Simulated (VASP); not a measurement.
LiH2BrO, 20 atoms in the cell. Symmetry: Cmcm, No. 63, orthorhombic system. Conventional cell: a = 8.062 Å, b = 7.994 Å, c = 7.946 Å, α = 90.00°, β = 90.00°, γ = 90.00°. Li (site symmetry m2m) has 2 O at 2.04 Å as nearest neighbours. Li (site symmetry 2/m) is surrounded by 2 O at 2.06 Å. H (site symmetry 1) is surrounded by 1 O at 0.99 Å. Br (site symmetry m) is surrounded by 2 H at 2.36 Å and 1 Li at 2.71 Å. O (site symmetry m) is surrounded by 2 H at 0.99 Å.  The cell isn't the ideal one: ions relaxed at fixed cell.

| Quantity | Value |
| --- | --- |
| Program | VASP 6.6.1 |
| Task | single point |
| Functional | PBE |
| Potentials or basis | VASP PAW PBE potentials, release 64 (Li_sv, H, Br, O) |
| Cutoff | 520 eV |
| k mesh | 4 × 4 × 3 |
| Occupations | fermi-dirac, width 0.02 eV |
| Spin | no spin polarisation |
| Dipole correction | no |
| Further INCAR settings | LREAL = Auto; ALGO = Fast; EDIFF = 1e-06; NBANDS = 52 |

Potentials or basis: VASP PAW PBE potentials, release 64 (Li_sv, H, Br, O).

The run is started by

```bash
$ cat potpaw_PBE.64/Li_sv/POTCAR potpaw_PBE.64/H/POTCAR potpaw_PBE.64/Br/POTCAR potpaw_PBE.64/O/POTCAR > POTCAR
$ mpirun -np 1 vasp_std > vasp.out
```

Hardware: 1 thread of Intel(R) Xeon(R) Platinum 8488C (Sapphire Rapids) (shared host).

Estimate the wall time of this run.

Wall time 7.5 min on 1 thread of Intel(R) Xeon(R) Platinum 8488C (Sapphire Rapids), on a shared host, peak memory 0.38 GiB. Counts: scf iterations 22, k points 14.
